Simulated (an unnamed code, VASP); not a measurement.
# AlRu: VASP beside the unnamed code

Wanted: the spread between two codes on one cell, functional and k mesh. The cell is taken from a series of runs on this material, whose earlier steps may have relaxed, scaled, displaced or heated it; both programs get it as it stands.

Calculated with the unnamed code; plane waves, with VASP 6.6.1 beside it; PBEsol.

### 1. The structure

The structure is tetragonal, space group P4/mmm (No. 123). Conventional cell: a = 2.957 Å, b = 2.957 Å, c = 3.036 Å, α = 90.00°, β = 90.00°, γ = 90.00°. Nearest to Al lie 8 Ru at 2.58 Å. Ru has 8 Al at 2.58 Å nearest. Farther neighbours are not listed.

### 2. VASP: zone-centre phonons, PBEsol

Second derivatives magnify differences that forces hide, and they need a tight electronic threshold.

Lines of VASP's logs that name or quote its potential files are left out.

Input file INCAR:

```
SYSTEM = AlRu
PREC = Accurate
ENCUT = 500
EDIFF = 1E-08
NELM = 120
ISMEAR = 1
SIGMA = 0.2
LREAL = .FALSE.
ALGO = Normal
GGA = PS
NBANDS = 14
LASPH = .TRUE.
LORBIT = 11
LWAVE = .FALSE.
LCHARG = .FALSE.
ISIF = 2
IBRION = 8
GGA_COMPAT = .FALSE.
KPAR = 2
```

Input file POSCAR:

```
AlRu
1.0
    2.9572294709      0.0000000000      0.0000000000
    0.0000000000      2.9572294709      0.0000000000
    0.0000000000      0.0000000000      3.0355265771
Al Ru
1 1
Direct
    0.0000000000      0.0000000000      0.0000000000
    0.5000000000      0.5000000000      0.5000000000
```

Input file KPOINTS:

```
Automatic mesh
0
Gamma
16 16 16
0 0 0
```

Potentials, in the order of the species: Al and Ru_pv (PBE family, release 64).

Started as:

```console
> mpirun -np 2 vasp_std
```

Numbers of over 12 decimals in the logs are rounded to 6 here.

Output:

```text
[banner, memory and clock lines left out]
running    2 mpi-ranks, on    1 nodes
 distrk:  each k-point on    1 cores,    2 groups
 distr:  one band on    1 cores,    1 groups

 POSCAR found type information on POSCAR AlRu
 POSCAR found :  2 types and       2 ions
|                                                                             |
|               ----> ADVICE to this user running VASP <----                  |
|                                                                             |
|     You enforced a specific xc type in the INCAR file but a different       |
|     [... a line on the potential file left out ...]
|     I HOPE YOU KNOW WHAT YOU ARE DOING!                                     |
|                                                                             |

 LDA part: xc-table for (Slater+PW92), standard interpolation
 POSCAR, INCAR and KPOINTS ok, starting setup
 FFT: planning ... GRIDC
 FFT: planning ... GRID_SOFT
 FFT: planning ... GRID
 WAVECAR not read
 entering main loop
       N       E                     dE             d eps       ncg     rms          rms(c)
DAV:   1     0.111284656458E+03    0.11128E+03   -0.92191E+03 11636   0.109E+03
DAV:   2    -0.144415586326E+02   -0.12573E+03   -0.12010E+03 12666   0.314E+02
DAV:   3    -0.162912835999E+02   -0.18497E+01   -0.18411E+01 13812   0.404E+01
DAV:   4    -0.163066152975E+02   -0.15332E-01   -0.15329E-01 14324   0.372E+00
DAV:   5    -0.163069088703E+02   -0.29357E-03   -0.29356E-03 14432   0.452E-01    0.134E+01
DAV:   6    -0.156125356872E+02    0.69437E+00   -0.30769E+00 11670   0.201E+01    0.243E+00
DAV:   7    -0.155299532094E+02    0.82582E-01   -0.24628E-01 12144   0.588E+00    0.213E+00
DAV:   8    -0.155108888384E+02    0.19064E-01   -0.22456E-02 14502   0.122E+00    0.214E-01
DAV:   9    -0.155106420395E+02    0.24680E-03   -0.74360E-04 13974   0.183E-01    0.141E-01
DAV:  10    -0.155106307340E+02    0.11306E-04   -0.39816E-05 14562   0.722E-02    0.152E-02
DAV:  11    -0.155106288051E+02    0.19289E-05   -0.51166E-06 14382   0.266E-02    0.702E-03
DAV:  12    -0.155106284819E+02    0.32315E-06   -0.12797E-07 14276   0.359E-03    0.927E-04
DAV:  13    -0.155106283811E+02    0.10079E-06   -0.43763E-09 10736   0.740E-04    0.199E-04
DAV:  14    -0.155106283738E+02    0.73060E-08   -0.47124E-10 10266   0.223E-04
   1 F= -.15510628E+02 E0= -.15510155E+02  d E =-.142127E-02
 Linear response reoptimize wavefunctions to high precision
DAV:   1    -0.155106283732E+02    0.60209E-09   -0.98285E-11  9844   0.913E-05
DAV:   2    -0.155106283732E+02    0.77307E-11   -0.27253E-11 10470   0.429E-05
 Linear response DOF=           4
 Linear response progress:
  Degree of freedom:   1/  4
       N       E                     dE             d eps       ncg     rms          rms(c)
RMM:   1    -0.642440140857E-02   -0.64244E-02    0.32107E-03 38131   0.107E+00
RMM:   2    -0.594932411228E-02    0.47508E-03   -0.39952E-04 30842   0.144E-01    0.592E-02
RMM:   3    -0.590772882752E-02    0.41595E-04   -0.14810E-04 30097   0.751E-02    0.287E-02
RMM:   4    -0.597617525651E-02   -0.68446E-04   -0.76682E-05 32084   0.512E-02    0.701E-03
RMM:   5    -0.598135329550E-02   -0.51780E-05   -0.23007E-06 30963   0.142E-02    0.173E-03
RMM:   6    -0.598385838299E-02   -0.25051E-05   -0.16920E-07 35176   0.366E-03    0.792E-04
RMM:   7    -0.598281201464E-02    0.10464E-05   -0.15396E-08 32945   0.106E-03    0.110E-04
RMM:   8    -0.598307343725E-02   -0.26142E-06   -0.27972E-09 34944   0.293E-04    0.671E-05
RMM:   9    -0.598316612632E-02   -0.92689E-07   -0.43000E-10 36516   0.929E-05    0.310E-05
RMM:  10    -0.598317539403E-02   -0.92677E-08   -0.15290E-09 37403   0.305E-05    0.232E-06
 first order change of Fermi-energy   0.13919E-03
 force on displaced ion       1 direction 1 :  -7.833   0.000   0.000
 Linear response progress:
  Degree of freedom:   2/  4
       N       E                     dE             d eps       ncg     rms          rms(c)
RMM:   1    -0.674443660061E-02   -0.67444E-02    0.75715E-03 21035   0.115E+00
RMM:   2    -0.643802747046E-02    0.30641E-03   -0.48155E-04 17199   0.153E-01    0.636E-02
RMM:   3    -0.637380449122E-02    0.64223E-04   -0.20613E-04 16717   0.846E-02    0.297E-02
RMM:   4    -0.644497806094E-02   -0.71174E-04   -0.94544E-05 17809   0.552E-02    0.753E-03
RMM:   5    -0.644945956006E-02   -0.44815E-05   -0.31517E-06 17149   0.159E-02    0.199E-03
RMM:   6    -0.645308365473E-02   -0.36241E-05   -0.29426E-07 19374   0.432E-03    0.884E-04
RMM:   7    -0.645165624924E-02    0.14274E-05   -0.30726E-08 18081   0.122E-03    0.125E-04
RMM:   8    -0.645193386143E-02   -0.27761E-06   -0.48573E-09 19180   0.336E-04    0.862E-05
RMM:   9    -0.645203243264E-02   -0.98571E-07    0.53560E-09 20473   0.101E-04    0.337E-05
RMM:  10    -0.645204257157E-02   -0.10139E-07    0.63542E-09 19706   0.359E-05    0.291E-06
RMM:  11    -0.645204330862E-02   -0.73705E-09    0.62994E-09 21486   0.193E-05    0.303E-06
 first order change of Fermi-energy  -0.17825E-03
 force on displaced ion       1 direction 3 :  -0.000  -0.000  -8.127
 Linear response progress:
  Degree of freedom:   3/  4
       N       E                     dE             d eps       ncg     rms          rms(c)
RMM:   1    -0.541973901739E+00   -0.54197E+00    0.36933E+00 21442   0.642E+01
RMM:   2    -0.649555137905E+00   -0.10758E+00   -0.11798E-01 30372   0.305E+00    0.159E-01
RMM:   3    -0.649585349561E+00   -0.30212E-04   -0.20761E-03 35537   0.355E-01    0.896E-02
RMM:   4    -0.648908368848E+00    0.67698E-03   -0.23713E-04 35913   0.146E-01    0.222E-02
RMM:   5    -0.648824642031E+00    0.83727E-04   -0.19650E-05 37857   0.371E-02    0.950E-03
RMM:   6    -0.648766974075E+00    0.57668E-04   -0.26814E-06 39251   0.116E-02    0.129E-03
RMM:   7    -0.648764830388E+00    0.21437E-05   -0.16296E-06 38703   0.286E-03    0.409E-04
RMM:   8    -0.648765418973E+00   -0.58858E-06   -0.31730E-07 39482   0.121E-03    0.149E-04
RMM:   9    -0.648766239473E+00   -0.82050E-06   -0.30219E-07 42606   0.524E-04    0.765E-05
RMM:  10    -0.648767594542E+00   -0.13551E-05   -0.21336E-07 40879   0.307E-04    0.195E-05
RMM:  11    -0.648767437270E+00    0.15727E-06   -0.11833E-07 41649   0.209E-04    0.761E-06
RMM:  12    -0.648767410361E+00    0.26909E-07   -0.63952E-08 41896   0.152E-04    0.108E-06
RMM:  13    -0.648767389908E+00    0.20453E-07   -0.55537E-08 45422   0.120E-04    0.660E-07
RMM:  14    -0.648767402374E+00   -0.12466E-07   -0.28642E-08 41708   0.106E-04    0.298E-07
RMM:  15    -0.648767407551E+00   -0.51771E-08   -0.32806E-08 38822   0.984E-05    0.238E-07
 first order change of Fermi-energy   0.82026E-03
 force on displaced ion       2 direction 1 :  -7.818   0.000   0.000
 Linear response progress:
  Degree of freedom:   4/  4
       N       E                     dE             d eps       ncg     rms          rms(c)
RMM:   1    -0.546896249997E+00   -0.54690E+00    0.37746E+00 11979   0.642E+01
RMM:   2    -0.654830377625E+00   -0.10793E+00   -0.11869E-01 16874   0.304E+00    0.165E-01
RMM:   3    -0.654950001632E+00   -0.11962E-03   -0.20956E-03 19702   0.352E-01    0.935E-02
RMM:   4    -0.654360171104E+00    0.58983E-03   -0.24530E-04 19648   0.147E-01    0.221E-02
RMM:   5    -0.654270855360E+00    0.89316E-04   -0.21216E-05 20914   0.379E-02    0.106E-02
RMM:   6    -0.654196912437E+00    0.73943E-04   -0.22572E-06 21379   0.119E-02    0.107E-03
RMM:   7    -0.654195952941E+00    0.95950E-06   -0.26291E-07 21812   0.266E-03    0.389E-04
RMM:   8    -0.654196849629E+00   -0.89669E-06   -0.22206E-07 22039   0.107E-03    0.165E-04
RMM:   9    -0.654197883424E+00   -0.10338E-05   -0.15301E-07 22493   0.552E-04    0.735E-05
RMM:  10    -0.654199199158E+00   -0.13157E-05   -0.84459E-08 23173   0.337E-04    0.125E-05
RMM:  11    -0.654199157016E+00    0.42143E-07   -0.46080E-08 24261   0.203E-04    0.454E-06
RMM:  12    -0.654199114893E+00    0.42122E-07   -0.40235E-08 23517   0.155E-04    0.206E-06
RMM:  13    -0.654199081127E+00    0.33766E-07   -0.24786E-08 23846   0.126E-04    0.129E-06
RMM:  14    -0.654199092367E+00   -0.11240E-07   -0.21294E-08 23620   0.109E-04    0.861E-07
RMM:  15    -0.654199108413E+00   -0.16046E-07   -0.15566E-08 23574   0.101E-04    0.489E-07
RMM:  16    -0.654199105239E+00    0.31746E-08   -0.16570E-08 21224   0.941E-05    0.335E-07
 first order change of Fermi-energy   0.20865E-02
 force on displaced ion       2 direction 3 :  -0.000  -0.000  -8.128
 Linear response finished
```

Hardware: 2 MPI ranks of Intel Xeon Platinum 8375C at 2.90GHz (Ice Lake), shared host.

From OUTCAR (step 2):

```text
ion  position               nearest neighbor table
   1  0.000  0.000  0.000-   2 2.58   2 2.58   2 2.58   2 2.58   2 2.58   2 2.58   2 2.58   2 2.58

  LATTYP: Found a simple tetragonal cell.
 ALAT       =     2.9572294709
 C/A-ratio  =     1.0264765068

 Subroutine GETGRP returns: Found 16 space group operations
 (whereof 16 operations were pure point group operations)

The static configuration has the point symmetry D_4h.

 Found    405 irreducible k-points:

   k-points           NKPTS =    405   k-points in BZ     NKDIM =    405   number of bands    NBANDS=     14

   dimension x,y,z NGX =    24 NGY =   24 NGZ =   24
   dimension x,y,z NGXF=    48 NGYF=   48 NGZF=   48

   ENCUT  =  500.0 eV  36.75 Ry    6.06 a.u.   5.39  5.39  5.53*2*pi/ulx,y,z

   NELECT =      17.0000    total number of electrons

 k-points in reciprocal lattice and weights: Automatic mesh
   0.00000000  0.00000000  0.00000000       0.000
   0.06250000  0.00000000  0.00000000       0.001
   0.12500000  0.00000000  0.00000000       0.001
   0.18750000  0.00000000  0.00000000       0.001
   0.25000000  0.00000000  0.00000000       0.001
   0.31250000  0.00000000  0.00000000       0.001
   0.37500000  0.00000000  0.00000000       0.001
   0.43750000  0.00000000  0.00000000       0.001
   0.50000000  0.00000000  0.00000000       0.000
[...]
0.50000000  0.43750000  0.50000000       0.001
   0.50000000  0.50000000  0.50000000       0.000

 average (electrostatic) potential at core
       1 -68.1583       2 -67.9073

  Total        0.0161035      0.0161035     -0.7133266      0.0000000      0.0000000      0.0000000
  in kB        0.9719146      0.9719146    -43.0521589      0.0000000      0.0000000      0.0000000
  external PRESSURE =     -13.7027766 kB  Pullay stress =       0.0000000 kB

  energy-cutoff  :      500.00
  volume of cell :       26.55
      direct lattice vectors                 reciprocal lattice vectors
     2.957229471  0.000000000  0.000000000     0.338154347  0.000000000  0.000000000
     0.000000000  2.957229471  0.000000000     0.000000000  0.338154347  0.000000000
     0.000000000  0.000000000  3.035526577     0.000000000  0.000000000  0.329432135

 POSITION                                       TOTAL-FORCE (eV/Angst)
 -----------------------------------------------------------------------------------
      0.00000      0.00000      0.00000         0.000000      0.000000      0.000000
      1.47861      1.47861      1.51776         0.000000      0.000000      0.000000
 -----------------------------------------------------------------------------------
    total drift:                                0.000000     -0.000000     -0.000000

 Eigenvectors and eigenvalues of the dynamical matrix
 ----------------------------------------------------

   1 f  =    9.657821 THz    60.681879 2PiTHz  322.150233 cm-1    39.941520 meV
             X         Y         Z           dx          dy          dz
      0.000000  0.000000  0.000000    -0.000000   -0.000000    0.888411
      1.478615  1.478615  1.517763    -0.000000    0.000000   -0.459050

   2 f  =    9.479156 THz    59.559294 2PiTHz  316.190609 cm-1    39.202622 meV
             X         Y         Z           dx          dy          dz
      0.000000  0.000000  0.000000     0.888599    0.000000    0.000000
      1.478615  1.478615  1.517763    -0.458685   -0.000000   -0.000000

   3 f  =    9.479156 THz    59.559294 2PiTHz  316.190609 cm-1    39.202622 meV
             X         Y         Z           dx          dy          dz
      0.000000  0.000000  0.000000    -0.000000    0.888599    0.000000
      1.478615  1.478615  1.517763     0.000000   -0.458685   -0.000000

   4 f/i=    0.000253 THz     0.001591 2PiTHz    0.008445 cm-1     0.001047 meV
             X         Y         Z           dx          dy          dz
      0.000000  0.000000  0.000000     0.000000    0.000000    0.459050
      1.478615  1.478615  1.517763     0.000000    0.000000    0.888411

   5 f/i=    0.003642 THz     0.022883 2PiTHz    0.121481 cm-1     0.015062 meV
             X         Y         Z           dx          dy          dz
      0.000000  0.000000  0.000000    -0.457835   -0.027914    0.000000
      1.478615  1.478615  1.517763    -0.886952   -0.054077    0.000000

   6 f/i=    0.003642 THz     0.022883 2PiTHz    0.121481 cm-1     0.015062 meV
             X         Y         Z           dx          dy          dz
      0.000000  0.000000  0.000000     0.027914   -0.457835    0.000000
      1.478615  1.478615  1.517763     0.054077   -0.886952    0.000000

 ELASTIC MODULI CONTR FROM IONIC RELAXATION (kBar)
 Direction    XX          YY          ZZ          XY          YZ          ZX
 --------------------------------------------------------------------------------
 XX           0.0000      0.0000      0.0000      0.0000      0.0000      0.0000
 YY           0.0000      0.0000      0.0000      0.0000      0.0000      0.0000
 ZZ           0.0000      0.0000      0.0000      0.0000      0.0000      0.0000
 XY           0.0000      0.0000      0.0000      0.0000      0.0000      0.0000
 YZ           0.0000      0.0000      0.0000      0.0000      0.0000      0.0000
 ZX           0.0000      0.0000      0.0000      0.0000      0.0000      0.0000
 --------------------------------------------------------------------------------
```

(Continued in part 2 of 2.)

[Lines on the potential files, build, host, timing and source positions are cut from VASP's logs without a mark.]

[Logs are printed without paths, hosts, clocks, repeated set-up lines and the standing remarks that a program may print on its own settings, such as how far it seeks lower states.]

[Hosts, paths, dates, database ids (printed as entryN), source tags and the programs' standing remarks are cut or masked in the printed files.]

[VASP runs that did not converge can be left out without a line of their own.]
